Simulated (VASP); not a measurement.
# Y7CdP8O32 (a cell with a defect) in VASP: notebook, part 2 of 2

VASP 6.6.1.

**3. Single point, HSE06, collinear spin**

File POSCAR:

```
Y7CdP8O32
1.0
    0.0000000000      6.8918145300      6.0013782900
    6.8918145300      0.0000000000      6.0013782900
    6.8918145300      6.8918145300      0.0000000000
Y Cd P O
7 1 8 32
Direct
    0.0015022748      0.0003413450     -0.0005164747
    0.2498716489      0.2487924207      0.2509841347
    0.7499259557      0.7487607090      0.7509489939
    0.1306804457      0.6217980481      0.8701929618
    0.3732129349      0.8719452884      0.1278458263
    0.6228421484      0.1295526048      0.3780557221
    0.8730822684      0.3720566514      0.6277222394
    0.4981655647      0.4968907137      0.5028871561
    0.1234634424      0.6231743799      0.3765791510
    0.3760478675      0.8750737526      0.6248075685
    0.6244741134      0.1222156877      0.8775433084
    0.8760960549      0.3749267530      0.1247671031
   -0.0001283403     -0.0011964827      0.5009626589
    0.2494096309      0.2482605732      0.7515258025
    0.4999437886      0.4987228950      0.0010141539
    0.7508882966      0.7496731271      0.2501226180
    0.0813028763      0.2547559016      0.7448428414
    0.3332290783      0.5060880737      0.9936323502
    0.5864307337      0.7629561913      0.2368100604
    0.8332046074      0.0061060993      0.4935534704
    0.2089906478      0.8825407930      0.7919384042
    0.4570532897      0.1296425462      0.0445684254
    0.7103323763      0.3822692639      0.2906389367
    0.9563919099      0.6302312862      0.5439712698
    0.1308422504      0.4558196345      0.3694881184
    0.3834767351      0.7092614995      0.6173432212
    0.6314490645      0.9552921957      0.8700082318
    0.8836105407      0.2078799660      0.1171850864
    0.0071672906      0.8321402624      0.6677383029
    0.2559718127      0.0800449290      0.9197112581
    0.5073297594      0.3319981007      0.1677080075
    0.7640220685      0.5851868656      0.4146285398
    0.1662618793      0.9918101050      0.3338365181
    0.4142023142      0.2360131639      0.5867938884
    0.6671297868      0.4909283650      0.8346671173
    0.9181126911      0.7413415084      0.0829487049
    0.0437759034      0.3671594486      0.1316690065
    0.2895088562      0.6192228681      0.3805678756
    0.5429263474      0.8680643674      0.6325410839
    0.7912908240      0.1113967224      0.8882367995
    0.1126483184      0.7899521949      0.2098187802
    0.3683284525      0.0427088324      0.4579674643
    0.6203526450      0.2883736056      0.7115692423
    0.8691783354      0.5418197933      0.9571743269
    0.2370841655      0.4130560890      0.7637002322
    0.4920622473      0.6659593065      0.0079309098
    0.7425078634      0.9169061085      0.2584623497
    0.9928681522      0.1651491057      0.5087814129
```

File INCAR.step1:

```
SYSTEM = Y7CdP8O32
  PREC = Accurate
  ENCUT = 520
  EDIFF = 1E-5
  ISMEAR = 0
  SIGMA = 0.01
  LREAL = Auto
  LASPH = .True.
  NELM = 150
  ALGO = Normal
  ISIF = 2
  LWAVE = .True.
  LCHARG = .False.
  ISPIN = 2
  MAGMOM = 0 0 0 0 0 0 0 0 0 0 0 0 0 0 0 0 0 0 0 0 0 0 1 0 0 0 0 0 0 0 0 0 0 0 0 0 0 0 0 0 0 0 0 0 0 0 0 0
  LORBIT = 11
  NUPDOWN = 1.0
  LMAXMIX = 4
  NBANDS = 194
  GGA = PE
  LUSENCCL = .False.
```

File INCAR.step2:

```
SYSTEM = Y7CdP8O32
  PREC = Accurate
  ENCUT = 520
  EDIFF = 1E-6
  ISMEAR = 0
  SIGMA = 0.01
  LREAL = Auto
  LASPH = .True.
  NELM = 150
  ALGO = Normal
  ISIF = 2
  LWAVE = .False.
  LCHARG = .False.
  ISPIN = 2
  MAGMOM = 0 0 0 0 0 0 0 0 0 0 0 0 0 0 0 0 0 0 0 0 0 0 1 0 0 0 0 0 0 0 0 0 0 0 0 0 0 0 0 0 0 0 0 0 0 0 0 0
  LORBIT = 11
  NUPDOWN = 1.0
  LMAXMIX = 4
  GGA = PE
  LHFCALC = .True.
  HFSCREEN = 0.2079
  PRECFOCK = Fast
  NBANDS = 194
  ISTART = 1
  LUSENCCL = .False.
```

File KPOINTS:

```
regular mesh
0
Gamma
  1 1 1
  0 0 0
```

Potentials or basis: VASP PAW PBE potentials, release 64 (Y_sv, Cd, P, O).

Started as:

```bash
> cat potpaw_PBE.64/Y_sv/POTCAR potpaw_PBE.64/Cd/POTCAR potpaw_PBE.64/P/POTCAR potpaw_PBE.64/O/POTCAR > POTCAR
> cp INCAR.step1 INCAR
> mpirun -np 1 vasp_gam > vasp.out
> cp INCAR.step2 INCAR
> mpirun -np 1 vasp_gam > vasp.out
```

OUTCAR:

```text
SYSTEM = Y7CdP8O32
   PREC = Accurate
   ENCUT = 520
   EDIFF = 1E-6
   ISMEAR = 0
   LREAL = Auto
   LASPH = .True.
   NELM = 150
   ISIF = 2
   ISPIN = 2
   LORBIT = 11
   NUPDOWN = 1.0
   GGA = PE
   LHFCALC = .True.
   HFSCREEN = 0.2079
   PRECFOCK = Fast
   ISTART = 1

 ion  position               nearest neighbor table
   1  0.002  0.000  0.999-  40 2.29  41 2.29  28 2.31  21 2.31  30 2.34  17 2.34  36 2.38  47 2.38
                            14 2.98  16 3.01   5 3.74   7 3.74   6 3.81   4 3.81
   2  0.250  0.249  0.251-  37 2.30  42 2.30  25 2.30  22 2.31  18 2.37  33 2.37  48 2.37  31 2.37
                            13 3.00  15 3.00   5 3.77   7 3.77   4 3.77   6 3.77
[... 698 lines left out ...]
  in kB        0.6408680      0.6679696      8.8479342      0.0692333      0.1239626      0.1820624
  external PRESSURE =       3.3855906 kB  Pullay stress =       0.0000000 kB

 VOLUME and BASIS-vectors are now :
 -----------------------------------------------------------------------------
  energy-cutoff  :      520.00
  volume of cell :      570.10
      direct lattice vectors                 reciprocal lattice vectors
     0.000000000  6.891814530  6.001378290    -0.072549834  0.072549834  0.083314195
     6.891814530  0.000000000  6.001378290     0.072549834 -0.072549834  0.083314195
     6.891814530  6.891814530  0.000000000     0.072549834  0.072549834 -0.083314195

 POSITION                                       TOTAL-FORCE (eV/Angst)
 -----------------------------------------------------------------------------------
      6.89061      6.89861      0.01106        -0.003639     -0.000865     -0.043153
      3.44437      3.45181      2.99267         0.000458     -0.000512      0.004462
     10.33572     10.34375      8.99419         0.004230      0.000172      0.001317
     10.28253      6.89783      4.51591         0.014627      0.000576     -0.002444
      6.89037      3.45320      7.47267        -0.003081      0.030628      0.008982
      3.49834      6.89800      4.51541        -0.015227     -0.000124      0.002598
[... 40 lines left out ...]
      8.10042      6.89850      9.95877        -0.062477      0.001015     -0.056224
      4.64460     10.34909      6.94970        -0.088962      0.001394     -0.080098
 -----------------------------------------------------------------------------------
    total drift:                               -0.017651      0.015677      0.004758

  FREE ENERGIE OF THE ION-ELECTRON SYSTEM (eV)
  ---------------------------------------------------
  free  energy   TOTEN  =      -473.8234718231 eV

  energy  without entropy=     -473.8234718231  energy(sigma->0) =     -473.82347182

 total charge

# of ion       s       p       d       f       tot
--------------------------------------------------
    1        2.142   6.446   0.847   0.148   9.583
    2        2.140   6.434   0.830   0.143   9.548
    3        2.140   6.434   0.830   0.143   9.548
    4        2.140   6.431   0.828   0.143   9.542
    5        2.140   6.431   0.827   0.143   9.540
    6        2.140   6.432   0.829   0.143   9.544
[... 40 lines left out ...]
   47        1.572   3.625   0.000   0.000   5.196
   48        1.569   3.653   0.000   0.000   5.222
--------------------------------------------------
tot         72.693 174.110  15.536   1.006 263.345

 magnetization (x)

# of ion       s       p       d       f       tot
--------------------------------------------------
    1       -0.000  -0.002  -0.005  -0.001  -0.008
    2       -0.000  -0.001  -0.003  -0.000  -0.005
    3       -0.000  -0.001  -0.003  -0.000  -0.005
    4       -0.000  -0.001  -0.004  -0.001  -0.006
    5       -0.000  -0.002  -0.005  -0.001  -0.007
    6       -0.000  -0.001  -0.004  -0.001  -0.006
[... 40 lines left out ...]
   47        0.002   0.086   0.000   0.000   0.088
   48        0.000   0.019   0.000   0.000   0.019
--------------------------------------------------
tot          0.009   0.934  -0.029  -0.004   0.910
```

OUTCAR.step1:

```text
SYSTEM = Y7CdP8O32
   PREC = Accurate
   ENCUT = 520
   EDIFF = 1E-5
   ISMEAR = 0
[... 828 lines left out ...]
tot         72.670 173.383  16.002   0.994 263.049

 magnetization (x)

# of ion       s       p       d       f       tot
--------------------------------------------------
    1       -0.000  -0.001  -0.004  -0.000  -0.005
    2       -0.000  -0.001  -0.003  -0.000  -0.004
    3       -0.000  -0.001  -0.003  -0.000  -0.004
    4       -0.000  -0.001  -0.003  -0.000  -0.004
    5       -0.000  -0.001  -0.003  -0.000  -0.005
    6       -0.000  -0.001  -0.003  -0.000  -0.004
[... 40 lines left out ...]
   47        0.001   0.055   0.000   0.000   0.056
   48        0.000   0.019   0.000   0.000   0.019
--------------------------------------------------
tot          0.005   0.859  -0.021  -0.002   0.842
```

It took 30 min on 1 × NVIDIA H100 80GB with 1 thread of AMD EPYC 7R13 (Zen 3), shared host; peak memory 1.7 GiB.

What came out:

* Free energy: -473.8235 eV
* Pressure: 0.3 GPa
* Largest force: 0.161 eV/Å
* Net moment: 1.00 μB per cell
* Site moments: Y -0.01; Cd -0.00; P -0.00, -0.01 (each value once); O +0.01, +0.02, +0.11, +0.03, +0.10, +0.09 (each value once) μB
* Valence electrons inside the program's atomic spheres: Y 9.58, 9.55, 9.54 (each value once); Cd 10.12; P 2.44, 2.45 (each value once); O 5.22, 5.19, 5.20, 5.21 (each value once)

Forces in eV/Å, atoms in the order of the input:
```
Y   -0.004 -0.001 -0.043
Y    0.000 -0.001  0.004
Y    0.004  0.000  0.001
Y    0.015  0.001 -0.002
Y   -0.003  0.031  0.009
Y   -0.015  0.000  0.003
Y   -0.002 -0.028  0.011
Cd   0.000 -0.002  0.042
P    0.003 -0.015 -0.002
P   -0.012  0.009 -0.009
P    0.002 -0.004 -0.006
P    0.012  0.009  0.003
P    0.004  0.002  0.001
P   -0.014 -0.008  0.010
P   -0.002 -0.007  0.004
P    0.002  0.000 -0.041
O    0.007  0.078  0.077
O    0.001  0.082  0.080
O   -0.001  0.048  0.095
O   -0.004  0.086  0.083
O   -0.082  0.000  0.080
O   -0.078 -0.003  0.080
O   -0.132 -0.002  0.085
O   -0.082  0.001  0.085
O    0.075  0.006  0.077
O    0.139 -0.001  0.079
O    0.075  0.002  0.072
O    0.082 -0.001  0.081
O   -0.001 -0.076  0.080
O    0.003 -0.074  0.082
O   -0.001 -0.083  0.080
O    0.000 -0.054  0.100
O    0.083 -0.004 -0.081
O    0.076  0.001 -0.109
O    0.089  0.006 -0.080
O    0.055 -0.002 -0.050
O   -0.005 -0.076 -0.081
O   -0.002 -0.131 -0.094
O    0.006 -0.082 -0.082
O    0.005 -0.094 -0.073
O    0.001  0.093 -0.067
O    0.010  0.080 -0.084
O   -0.006  0.131 -0.093
O   -0.002  0.073 -0.084
O   -0.063  0.005 -0.108
O   -0.087  0.003 -0.077
O   -0.062  0.001 -0.056
O   -0.089  0.001 -0.080
```

Stress tensor (GPa, compression positive):
```
0.06 0.01 0.02
0.01 0.07 0.01
0.02 0.01 0.88
```

Caveat: the k points lie up to 0.83 Å⁻¹ apart, too coarse for converged energies, forces and pressures; the PAW data sets were made with another functional, which shifts forces and pressure a little; the total moment is fixed, so each spin has its own Fermi level and the state may be an excited one.
